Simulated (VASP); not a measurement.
# TiRh (P4/mmm) in VASP: single point with PBEsol

Aim: the single point of TiRh with PBEsol.

All numbers are computed with VASP 6.6.1; they aren't measurements. Logs are shortened: lines on timing, memory, paths and dates and some standing lists are left out, and cuts for length are marked.

## Step 1: The cell of the first run

It takes space group P4/mmm (No. 123, tetragonal). Conventional cell: a = 2.927 Å, b = 2.927 Å, c = 3.372 Å, α = 90.00°, β = 90.00°, γ = 90.00°. Ti (site symmetry 4/mmm) has 8 Rh at 2.67 Å and 6 Ti at 2.93 to 3.37 Å within 3.5 Å. Within 3.5 Å of Rh (site symmetry 4/mmm) lie 8 Ti at 2.67 Å and 6 Rh at 2.93 to 3.37 Å.

## Step 2: Single point, PBEsol

INCAR reads:

```
  PREC = Accurate
  ENCUT = 520
  EDIFF = 1E-7
  ISMEAR = -1
  SIGMA = 0.1
  LREAL = F
  LASPH = T
  NELM = 80
  ALGO = Normal
  ISIF = 2
  LWAVE = F
  LCHARG = F
  GGA = PS
  NBANDS = 20
```

KPOINTS reads:

```
Automatic mesh
0
Gamma
  16 16 14
```

POSCAR reads:

```
TiRh
1.0
    2.9269963864      0.0000000000      0.0000000000
    0.0000000000      2.9269963864      0.0000000000
    0.0000000000      0.0000000000      3.3722139722
Ti Rh
1 1
Direct
    0.5000000000      0.5000000000      0.5000000000
    0.0000000000      0.0000000000      0.0000000000
```

Potentials or basis: VASP PAW PBE potentials, release 64 (Ti_sv, Rh_pv).

Started as:

```bash
$ cat potpaw_PBE.64/Ti_sv/POTCAR potpaw_PBE.64/Rh_pv/POTCAR > POTCAR
$ mpirun -np 1 vasp_std > vasp.out
```

OUTCAR:

```text
PREC = Accurate
   ENCUT = 520
   EDIFF = 1E-7
   ISMEAR = -1
   LREAL = F
   LASPH = T
   NELM = 80
   ISIF = 2
   GGA = PS

 ion  position               nearest neighbor table
   1  0.500  0.500  0.500-   2 2.67   2 2.67   2 2.67   2 2.67   2 2.67   2 2.67   2 2.67   2 2.67

   2  0.000  0.000  0.000-   1 2.67   1 2.67   1 2.67   1 2.67   1 2.67   1 2.67   1 2.67   1 2.67

  LATTYP: Found a simple tetragonal cell.
 ALAT       =     2.9269963864
 C/A-ratio  =     1.1521073234

  Lattice vectors:

 A1 = (   2.9269963864,   0.0000000000,   0.0000000000)
 A2 = (   0.0000000000,   2.9269963864,   0.0000000000)
 A3 = (   0.0000000000,   0.0000000000,   3.3722139722)

Analysis of symmetry for initial positions (statically):
=====================================================================
 Subroutine PRICEL returns:
 Original cell was already a primitive cell.

 Routine SETGRP: Setting up the symmetry group for a
 simple tetragonal supercell.

 Subroutine GETGRP returns: Found 16 space group operations
 (whereof 16 operations were pure point group operations)
 out of a pool of 16 trial point group operations.

The static configuration has the point symmetry D_4h.

Analysis of symmetry for dynamics (positions and initial velocities):
=====================================================================
 Subroutine PRICEL returns:
 Original cell was already a primitive cell.

 Routine SETGRP: Setting up the symmetry group for a
 simple tetragonal supercell.

 Subroutine GETGRP returns: Found 16 space group operations
 (whereof 16 operations were pure point group operations)
 out of a pool of 16 trial point group operations.

The dynamic configuration has the point symmetry D_4h.

 Subroutine INISYM returns: Found 16 space group operations
 (whereof 16 operations are pure point group operations),
 and found     1 'primitive' translations

----------------------------------------------------------------------------------------

                                     Primitive cell

  volume of cell :      28.8908

  direct lattice vectors                    reciprocal lattice vectors
     2.926996386  0.000000000  0.000000000     0.341647159  0.000000000  0.000000000
     0.000000000  2.926996386  0.000000000     0.000000000  0.341647159  0.000000000
     0.000000000  0.000000000  3.372213972     0.000000000  0.000000000  0.296541088

  length of vectors
     2.926996386  2.926996386  3.372213972     0.341647159  0.341647159  0.296541088

  position of ions in fractional coordinates (direct lattice)
     0.500000000  0.500000000  0.500000000
     0.000000000  0.000000000  0.000000000

  ion indices of the primitive-cell ions
   primitive index   ion index
                 1           1
                 2           2

----------------------------------------------------------------------------------------

 KPOINTS: Automatic mesh

Automatic generation of k-mesh.
 Grid dimensions read from file:
 generate k-points for:   16   16   14

 Generating k-lattice:

  Cartesian coordinates                     Fractional coordinates (reciprocal lattice)
     0.021352947  0.000000000  0.000000000     0.062500000  0.000000000  0.000000000
     0.000000000  0.021352947  0.000000000     0.000000000  0.062500000  0.000000000
     0.000000000  0.000000000  0.021181506     0.000000000  0.000000000  0.071428571

  Length of vectors
     0.021352947  0.021352947  0.021181506

  Shift w.r.t. Gamma in fractional coordinates (k-lattice)
     0.000000000  0.000000000  0.000000000

 Subroutine IBZKPT returns following result:
 ===========================================

 Found    360 irreducible k-points:

 Following reciprocal coordinates:
            Coordinates               Weight
  0.000000  0.000000  0.000000      1.000000
  0.062500  0.000000  0.000000      4.000000
  0.125000  0.000000  0.000000      4.000000
  0.187500  0.000000  0.000000      4.000000
  0.250000  0.000000  0.000000      4.000000
  0.312500  0.000000  0.000000      4.000000
[... 16 lines left out ...]
  0.437500  0.125000  0.000000      8.000000
  0.500000  0.125000  0.000000      4.000000
 [... further k-points ...]
   k-points           NKPTS =    360   k-points in BZ     NKDIM =    360   number of bands    NBANDS=     20
   number of dos      NEDOS =    301   number of ions     NIONS =      2
   total plane-waves  NPLWV =  16128
   dimension x,y,z NGX =    24 NGY =   24 NGZ =   28
   dimension x,y,z NGXF=    48 NGYF=   48 NGZF=   56
   ions per type =               1   1
   NGX,Y,Z   is equivalent  to a cutoff of  13.63, 13.63, 13.80 a.u.
   NGXF,Y,Z  is equivalent  to a cutoff of  27.26, 27.26, 27.61 a.u.
 SYSTEM =  unknown system
   PREC   = accura    normal or accurate (medium, high low for compatibility)
   ISTART =      0    job   : 0-new  1-cont  2-samecut
   ICHARG =      2    charge: 1-file 2-atom 10-const
   ISPIN  =      1    spin polarized calculation?
   LNONCOLLINEAR =      F non collinear calculations
   LSORBIT =      F    spin-orbit coupling
   LASPH  =      T    aspherical Exc in radial PAW
   ENCUT  =  520.0 eV  38.22 Ry    6.18 a.u.   5.44  5.44  6.27*2*pi/ulx,y,z
   NELM   =     80;   NELMIN=  2; NELMDL= -5     # of ELM steps
   EDIFF  = 0.1E-06   stopping-criterion for ELM
   LREAL  =      F    real-space projection
   EDIFFG = 0.1E-05   stopping-criterion for IOM
   NSW    =      0    number of steps for IOM
   IBRION =     -1    ionic relax: 0-MD 1-quasi-New 2-CG
   NFREE  =      0    steps in history (QN), initial steepest desc. (CG)
   ISIF   =      2    stress and relaxation
   ISYM   =      2    0-nonsym 1-usesym 2-fastsym
   POTIM  = 0.5000    time-step for ionic-motion
   TEBEG  =    0.0;   TEEND  =   0.0 temperature during run
   PSTRESS=    0.0 pullay stress
   NELECT =      27.0000    total number of electrons
   NUPDOWN=      -1.0000    fix difference up-down
   EMIN   =  10.00;   EMAX   =-10.00  energy-range for DOS
   EFERMI =   0.00;   METHOD = LEGACY
   ISMEAR =    -1;   SIGMA  =   0.10  broadening in eV -4-tet -1-fermi 0-gaus
   EFERMI_NEDOS =   21; number of points for ismear=-14 and -15
   IALGO  =     38    algorithm
   IMIX   =      4    mixing-type and parameters
     AMIX     =   0.40;   BMIX     =  1.00
     AMIX_MAG =   1.60;   BMIX_MAG =  1.00
  volume/ion in A,a.u.               =      14.45        97.48
  Fermi-wavevector in a.u.,A,eV,Ry     =   1.600576  3.024650 34.855990  2.561843
  Thomas-Fermi vector in A             =   2.697690
   LORBIT       =      0    0 simple, 1 ext, 2 COOP (PROOUT), +10 PAW based schemes
   GGA     = PS    functional components
   LHFCALC =     F    Hartree Fock is set to
   AEXX    =    0.0000 exact exchange contribution
   IVDW    =     0    specifies the selected vdW correction
   LEPSILON=     F    determine dielectric tensor
   LRPA    =     F    only Hartree local field effects (RPA)
 non-spin polarized calculation
  energy-cutoff  :      520.00
  volume of cell :       28.89
 maximum number of plane-waves:       799
 NGX is ok and might be reduce to    24
   NGX = 11   NGY = 11   NGZ = 13

 number of electron      27.0000007 magnetization

 Free energy of the ion-electron system (eV)
  ---------------------------------------------------
  ext. energy  EPLUGINS =         0.00000000
  ---------------------------------------------------
  free energy    TOTEN  =       -18.00451398 eV

  energy without entropy =      -17.92870779  energy(sigma->0) =      -17.96661089

 E-fermi :  11.0122     XC(G=0): -13.2281

 val. band max:       11.0070080520   @ k =   0.3750   0.1250   0.3571
 cond. band min:      11.0129046549   @ k =   0.4375   0.0625   0.1429
 fundamental gap:      0.0058966029
 Fermi energy:        11.0121869617

 k-point     1 :       0.0000    0.0000    0.0000
  band No.  band energies     occupation
      1     -46.0963      2.00000
      2     -35.7220      2.00000
      3     -35.6593      2.00000
      4     -35.6593      2.00000
      5     -22.3901      2.00000
      6     -22.2549      2.00000
[... 12 lines left out ...]
     19      17.2656      0.00000
     20      21.4760      0.00000

 k-point     2 :       0.0625    0.0000    0.0000
  band No.  band energies     occupation
      1     -46.0949      2.00000
      2     -35.7212      2.00000
      3     -35.6654      2.00000
      4     -35.6587      2.00000
      5     -22.3896      2.00000
      6     -22.2691      2.00000
[... 12 lines left out ...]
     19      17.6181      0.00000
     20      21.1028      0.00000

 k-point     3 :       0.1250    0.0000    0.0000
  band No.  band energies     occupation
      1     -46.0911      2.00000
      2     -35.7190      2.00000
      3     -35.6828      2.00000
      4     -35.6569      2.00000
      5     -22.3881      2.00000
      6     -22.3093      2.00000
[... 12 lines left out ...]
     19      18.4701      0.00000
     20      20.1669      0.00000

 k-point     4 :       0.1875    0.0000    0.0000
  band No.  band energies     occupation
      1     -46.0853      2.00000
      2     -35.7156      2.00000
      3     -35.7087      2.00000
      4     -35.6543      2.00000
      5     -22.3859      2.00000
      6     -22.3690      2.00000
[... 12 lines left out ...]
     19      18.9757      0.00000
     20      19.5702      0.00000

 k-point     5 :       0.2500    0.0000    0.0000
  band No.  band energies     occupation
      1     -46.0785      2.00000
      2     -35.7392      2.00000
      3     -35.7116      2.00000
      4     -35.6511      2.00000
      5     -22.4389      2.00000
      6     -22.3833      2.00000
[... 12 lines left out ...]
     19      17.7440      0.00000
     20      20.8029      0.00000

 k-point     6 :       0.3125    0.0000    0.0000
  band No.  band energies     occupation
      1     -46.0717      2.00000
      2     -35.7695      2.00000
      3     -35.7077      2.00000
      4     -35.6480      2.00000
      5     -22.5082      2.00000
      6     -22.3807      2.00000
[... 12 lines left out ...]
     19      16.6185      0.00000
     20      22.1117      0.00000

 k-point     7 :       0.3750    0.0000    0.0000
  band No.  band energies     occupation
      1     -46.0659      2.00000
      2     -35.7951      2.00000
      3     -35.7043      2.00000
      4     -35.6453      2.00000
      5     -22.5664      2.00000
      6     -22.3785      2.00000
[... 12 lines left out ...]
     19      15.7353      0.00000
     20      23.4536      0.00000
[... 277 lines left out ...]
 k-point    20 :       0.2500    0.1250    0.0000
  band No.  band energies     occupation
      1     -46.0729      2.00000
      2     -35.7377      2.00000
      3     -35.7089      2.00000
      4     -35.6754      2.00000
      5     -22.4328      2.00000
      6     -22.3793      2.00000
[... 12 lines left out ...]
     19      18.2483      0.00000
     20      21.1710      0.00000

 k-point    21 :       0.3125    0.1250    0.0000
  band No.  band energies     occupation
      1     -46.0659      2.00000
      2     -35.7683      2.00000
      3     -35.7051      2.00000
      4     -35.6726      2.00000
      5     -22.5005      2.00000
      6     -22.3759      2.00000
[... 12 lines left out ...]
     19      17.0156      0.00000
     20      22.3564      0.00000

 k-point    22 :       0.3750    0.1250    0.0000
  band No.  band energies     occupation
      1     -46.0600      2.00000
      2     -35.7941      2.00000
      3     -35.7018      2.00000
      4     -35.6702      2.00000
      5     -22.5574      2.00000
      6     -22.3730      2.00000
[... 12 lines left out ...]
     19      15.9782      0.00000
     20      23.6143      0.00000

 k-point    23 :       0.4375    0.1250    0.0000
  band No.  band energies     occupation
      1     -46.0560      2.00000
      2     -35.8113      2.00000
      3     -35.6996      2.00000
      4     -35.6686      2.00000
      5     -22.5953      2.00000
      6     -22.3711      2.00000
[... 12 lines left out ...]
     19      15.2837      0.00000
     20      24.8756      0.00000

 k-point    24 :       0.5000    0.1250    0.0000
  band No.  band energies     occupation
      1     -46.0546      2.00000
      2     -35.8173      2.00000
      3     -35.6988      2.00000
      4     -35.6681      2.00000
      5     -22.6085      2.00000
      6     -22.3704      2.00000
[... 12 lines left out ...]
     19      15.0453      0.00000
     20      25.7115      0.00000

 [... further k-points ...]

------------------------ aborting loop because EDIFF is reached ----------------------------------------

  FORCE on cell =-STRESS in cart. coord.  units (eV):
  Direction    XX          YY          ZZ          XY          YZ          ZX
  --------------------------------------------------------------------------------------
  -------------------------------------------------------------------------------------
  Total       -0.0149890     -0.0149890     -0.0036432      0.0000000      0.0000000      0.0000000
  in kB       -0.8312344     -0.8312344     -0.2020374      0.0000000      0.0000000      0.0000000
  external PRESSURE =      -0.6215021 kB  Pullay stress =       0.0000000 kB

 VOLUME and BASIS-vectors are now :
 -----------------------------------------------------------------------------
  energy-cutoff  :      520.00
  volume of cell :       28.89
      direct lattice vectors                 reciprocal lattice vectors
     2.926996386  0.000000000  0.000000000     0.341647159  0.000000000  0.000000000
     0.000000000  2.926996386  0.000000000     0.000000000  0.341647159  0.000000000
     0.000000000  0.000000000  3.372213972     0.000000000  0.000000000  0.296541088

 POSITION                                       TOTAL-FORCE (eV/Angst)
 -----------------------------------------------------------------------------------
      1.46350      1.46350      1.68611         0.000000      0.000000      0.000000
      0.00000      0.00000      0.00000         0.000000      0.000000      0.000000
 -----------------------------------------------------------------------------------
    total drift:                                0.000000      0.000000     -0.000000

  FREE ENERGIE OF THE ION-ELECTRON SYSTEM (eV)
  ---------------------------------------------------
  free  energy   TOTEN  =       -18.0045139797 eV

  energy  without entropy=      -17.9287077924  energy(sigma->0) =      -17.96661089
```

Run time: 3.1 min. Hardware: 1 thread of Intel Xeon Platinum 8175M at 2.50GHz (Skylake/Cascade Lake), shared host; peak memory 0.31 GiB.

Results:

```
Free energy            : -18.0045 eV
Pressure               : -0.1 GPa
Band gap on the k mesh : zero (an odd number of electrons rules out a gap without spin polarisation)
```

Levels at points of the mesh, in eV from the Fermi level:
```csv
k point,band 11,band 12,band 13,band 14,band 15,band 16
"(0.00, 0.00, 0.00)",-2.47,-2.47,-1.61,0.26,1.38,2.73
"(0.50, 0.00, 0.00)",-3.19,-2.40,-1.65,-0.92,-0.28,0.74
"(0.50, 0.50, 0.00)",-4.36,-0.25,0.91,1.68,1.68,2.28
"(0.00, 0.00, 0.50)",-2.19,-2.19,-1.31,-1.23,-0.61,0.96
"(0.50, 0.00, 0.50)",-3.09,-1.49,0.29,0.60,0.66,0.72
"(0.50, 0.50, 0.50)",-2.14,-1.52,-1.52,-1.04,-0.23,2.34
```

Caveat: the PAW data sets were made with another functional, which shifts forces and pressure a little.
